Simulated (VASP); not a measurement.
# TiRe (Pm-3m) in VASP: single point with r2SCAN

Aim: the single point of TiRe with r2SCAN.

Everything below comes from runs of VASP 6.6.1. Logs are shortened: lines on timing, memory, paths and dates and some standing lists are left out, and cuts for length are marked.

**1. The cell of the first run**

The structure is cubic, space group Pm-3m (No. 221). Conventional cell: a = 3.118 Å, b = 3.118 Å, c = 3.118 Å, α = 90.00°, β = 90.00°, γ = 90.00°. Ti (site symmetry m-3m) has 8 Re at 2.70 Å and 6 Ti at 3.12 Å within 3.6 Å. Within 3.6 Å of Re (site symmetry m-3m) lie 8 Ti at 2.70 Å and 6 Re at 3.12 Å.

**2. Single point, r2SCAN**

Contents of POSCAR:

```
TiRe
1.0
    3.1180014047      0.0000000000      0.0000000000
    0.0000000000      3.1180014047      0.0000000000
    0.0000000000      0.0000000000      3.1180014047
Ti Re
1 1
Direct
    0.5000000000      0.5000000000      0.5000000000
    0.0000000000      0.0000000000      0.0000000000
```

Contents of INCAR.step1:

```
PREC = Accurate
ENCUT = 660
ISMEAR = 0
SIGMA = 0.05
LREAL = False
LASPH = True
NELM = 120
NBANDS = 16
GGA = PE
ALGO = Normal
EDIFF = 1E-5
LWAVE = True
LCHARG = False
GGA_COMPAT = False
```

Contents of INCAR.step2:

```
PREC = Accurate
ENCUT = 660
EDIFF = 1E-6
ISMEAR = 0
SIGMA = 0.05
LREAL = False
LASPH = True
NELM = 120
ALGO = Normal
ISIF = 2
LWAVE = False
LCHARG = False
METAGGA = R2SCAN
LMIXTAU = True
NBANDS = 16
ISTART = 1
GGA_COMPAT = False
```

Contents of KPOINTS:

```
regular mesh
0
Gamma
  12 12 12
```

Potentials or basis: VASP PAW PBE potentials, release 64 (Ti_sv, Re).

Run with:

```console
cat potpaw_PBE.64/Ti_sv/POTCAR potpaw_PBE.64/Re/POTCAR > POTCAR
cp INCAR.step1 INCAR
mpirun -np 1 vasp_std > vasp.out
cp INCAR.step2 INCAR
mpirun -np 1 vasp_std > vasp.out
```

OUTCAR:

```text
PREC = Accurate
   ENCUT = 660
   EDIFF = 1E-6
   ISMEAR = 0
   LREAL = False
   LASPH = True
   NELM = 120
   ISIF = 2
   METAGGA = R2SCAN
   ISTART = 1

 ion  position               nearest neighbor table
   1  0.500  0.500  0.500-   2 2.70   2 2.70   2 2.70   2 2.70   2 2.70   2 2.70   2 2.70   2 2.70

   2  0.000  0.000  0.000-   1 2.70   1 2.70   1 2.70   1 2.70   1 2.70   1 2.70   1 2.70   1 2.70

  LATTYP: Found a simple cubic cell.
 ALAT       =     3.1180014047

  Lattice vectors:

 A1 = (   3.1180014047,   0.0000000000,   0.0000000000)
 A2 = (   0.0000000000,   3.1180014047,   0.0000000000)
 A3 = (   0.0000000000,   0.0000000000,   3.1180014047)

Analysis of symmetry for initial positions (statically):
=====================================================================
 Subroutine PRICEL returns:
 Original cell was already a primitive cell.

 Routine SETGRP: Setting up the symmetry group for a
 simple cubic supercell.

 Subroutine GETGRP returns: Found 48 space group operations
 (whereof 48 operations were pure point group operations)
 out of a pool of 48 trial point group operations.

The static configuration has the point symmetry O_h .

Analysis of symmetry for dynamics (positions and initial velocities):
=====================================================================
 Subroutine PRICEL returns:
 Original cell was already a primitive cell.

 Routine SETGRP: Setting up the symmetry group for a
 simple cubic supercell.

 Subroutine GETGRP returns: Found 48 space group operations
 (whereof 48 operations were pure point group operations)
 out of a pool of 48 trial point group operations.

The dynamic configuration has the point symmetry O_h .

 Subroutine INISYM returns: Found 48 space group operations
 (whereof 48 operations are pure point group operations),
 and found     1 'primitive' translations

----------------------------------------------------------------------------------------

                                     Primitive cell

  volume of cell :      30.3130

  direct lattice vectors                    reciprocal lattice vectors
     3.118001405  0.000000000  0.000000000     0.320718265  0.000000000  0.000000000
     0.000000000  3.118001405  0.000000000     0.000000000  0.320718265  0.000000000
     0.000000000  0.000000000  3.118001405     0.000000000  0.000000000  0.320718265

  length of vectors
     3.118001405  3.118001405  3.118001405     0.320718265  0.320718265  0.320718265

[... 80 lines left out ...]
   EDIFF  = 0.1E-05   stopping-criterion for ELM
   LREAL  =      F    real-space projection
   EDIFFG = 0.1E-04   stopping-criterion for IOM
   NSW    =      0    number of steps for IOM
   IBRION =     -1    ionic relax: 0-MD 1-quasi-New 2-CG
   NFREE  =      0    steps in history (QN), initial steepest desc. (CG)
   ISIF   =      2    stress and relaxation
   ISYM   =      2    0-nonsym 1-usesym 2-fastsym
   POTIM  = 0.5000    time-step for ionic-motion
   TEBEG  =    0.0;   TEEND  =   0.0 temperature during run
   PSTRESS=    0.0 pullay stress
   NELECT =      19.0000    total number of electrons
   NUPDOWN=      -1.0000    fix difference up-down
   EMIN   =  10.00;   EMAX   =-10.00  energy-range for DOS
   EFERMI =   0.00;   METHOD = LEGACY
   ISMEAR =     0;   SIGMA  =   0.05  broadening in eV -4-tet -1-fermi 0-gaus
   EFERMI_NEDOS =   21; number of points for ismear=-14 and -15
   IALGO  =     38    algorithm
   IMIX   =      4    mixing-type and parameters
     AMIX     =   0.40;   BMIX     =  1.00
     AMIX_MAG =   1.60;   BMIX_MAG =  1.00
  volume/ion in A,a.u.               =      15.16       102.28
  Fermi-wavevector in a.u.,A,eV,Ry     =   1.401037  2.647577 26.706954  1.962906
  Thomas-Fermi vector in A             =   2.523938
   LORBIT       =      0    0 simple, 1 ext, 2 COOP (PROOUT), +10 PAW based schemes
   METAGGA = R2SCAN    functional components
   LHFCALC =     F    Hartree Fock is set to
   AEXX    =    0.0000 exact exchange contribution
   IVDW    =     0    specifies the selected vdW correction
   LEPSILON=     F    determine dielectric tensor
   LRPA    =     F    only Hartree local field effects (RPA)
 non-spin polarized calculation
 Gauss-broadening in eV      SIGMA  =   0.05
  energy-cutoff  :      660.00
  volume of cell :       30.31
 maximum number of plane-waves:      1189
 NGX is ok and might be reduce to    28
   NGX = 13   NGY = 13   NGZ = 13

 number of electron      18.9999999 magnetization

 Free energy of the ion-electron system (eV)
  ---------------------------------------------------
  ext. energy  EPLUGINS =         0.00000000
  ---------------------------------------------------
  free energy    TOTEN  =       -66.30287226 eV

  energy without entropy =      -66.30166843  energy(sigma->0) =      -66.30227034

 E-fermi :   8.0017     XC(G=0): -13.9817

 val. band max:        7.9677998412   @ k =   0.0833   0.0833   0.0000
 cond. band min:       8.0123765466   @ k =   0.0833   0.0000   0.0000
 fundamental gap:      0.0445767054
 Fermi energy:         8.0016688241

 k-point     1 :       0.0000    0.0000    0.0000
  band No.  band energies     occupation
      1     -50.3585      2.00000
      2     -25.4873      2.00000
      3     -25.4873      2.00000
      4     -25.4873      2.00000
      5       0.0016      2.00000
      6       3.7805      2.00000
[... 433 lines left out ...]
      3     -25.6215      2.00000
      4     -25.4658      2.00000
      5       3.3769      2.00000
      6       4.0988      2.00000
[... 8 lines left out ...]
     15      13.3615      0.00000
     16      13.3887      0.00000

 [... further k-points ...]

------------------------ aborting loop because EDIFF is reached ----------------------------------------

  FORCE on cell =-STRESS in cart. coord.  units (eV):
  Direction    XX          YY          ZZ          XY          YZ          ZX
  --------------------------------------------------------------------------------------
  -------------------------------------------------------------------------------------
  Total       -0.5855291     -0.5855291     -0.5855291      0.0000000      0.0000000     -0.0000000
  in kB      -30.9478234    -30.9478234    -30.9478234      0.0000000      0.0000000     -0.0000000
  external PRESSURE =     -30.9478234 kB  Pullay stress =       0.0000000 kB

 VOLUME and BASIS-vectors are now :
 -----------------------------------------------------------------------------
  energy-cutoff  :      660.00
  volume of cell :       30.31
      direct lattice vectors                 reciprocal lattice vectors
     3.118001405  0.000000000  0.000000000     0.320718265  0.000000000  0.000000000
     0.000000000  3.118001405  0.000000000     0.000000000  0.320718265  0.000000000
     0.000000000  0.000000000  3.118001405     0.000000000  0.000000000  0.320718265

 POSITION                                       TOTAL-FORCE (eV/Angst)
 -----------------------------------------------------------------------------------
      1.55900      1.55900      1.55900         0.000000      0.000000      0.000000
      0.00000      0.00000      0.00000         0.000000      0.000000      0.000000
 -----------------------------------------------------------------------------------
    total drift:                                0.000000      0.000000      0.000000

  FREE ENERGIE OF THE ION-ELECTRON SYSTEM (eV)
  ---------------------------------------------------
  free  energy   TOTEN  =       -66.3028722570 eV

  energy  without entropy=      -66.3016684261  energy(sigma->0) =      -66.30227034
```

OSZICAR.step1:

```text
N       E                     dE             d eps       ncg     rms          rms(c)
DAV:   1     0.146871555558E+03    0.14687E+03   -0.11279E+04  4032   0.170E+03
DAV:   2    -0.119063212544E+02   -0.15878E+03   -0.15373E+03  4344   0.571E+02
DAV:   3    -0.217598230291E+02   -0.98535E+01   -0.97364E+01  4168   0.992E+01
DAV:   4    -0.227273143717E+02   -0.96749E+00   -0.95918E+00  3872   0.187E+01
DAV:   5    -0.228259164483E+02   -0.98602E-01   -0.98582E-01  4056   0.602E+00    0.263E+01
DAV:   6    -0.216668865254E+02    0.11590E+01   -0.80705E+00  4384   0.307E+01    0.140E+01
DAV:   7    -0.213863626934E+02    0.28052E+00   -0.54637E+00  4904   0.347E+01    0.466E+00
DAV:   8    -0.210525401855E+02    0.33382E+00   -0.12400E+00  4592   0.123E+01    0.126E+00
DAV:   9    -0.210550652851E+02   -0.25251E-02   -0.51788E-02  4208   0.276E+00    0.675E-01
DAV:  10    -0.210543944114E+02    0.67087E-03   -0.98803E-03  4464   0.108E+00    0.105E-01
DAV:  11    -0.210544852318E+02   -0.90820E-04   -0.74762E-04  4336   0.319E-01    0.555E-02
DAV:  12    -0.210544001560E+02    0.85076E-04   -0.19275E-04  4240   0.164E-01    0.125E-02
DAV:  13    -0.210543995902E+02    0.56577E-06   -0.41518E-06  1544   0.363E-02
   1 F= -.21054400E+02 E0= -.21053928E+02  d E =-.942839E-03
```

Run time: 3.9 min. Hardware: 1 thread of Intel Xeon 8481C, shared host; peak memory 0.21 GiB.

What came out:

- Free energy: -66.3029 eV
- Pressure: -3.1 GPa
- Band gap on the k mesh: zero (an odd number of electrons rules out a gap without spin polarisation)

Caveat: the cell stands under tension; the PAW data sets were made with another functional, which shifts forces and pressure a little; spin-orbit coupling is left out, which moves the levels of the heavy elements.

The gap in the log of VASP goes by the Fermi energy; the results here count the filled bands.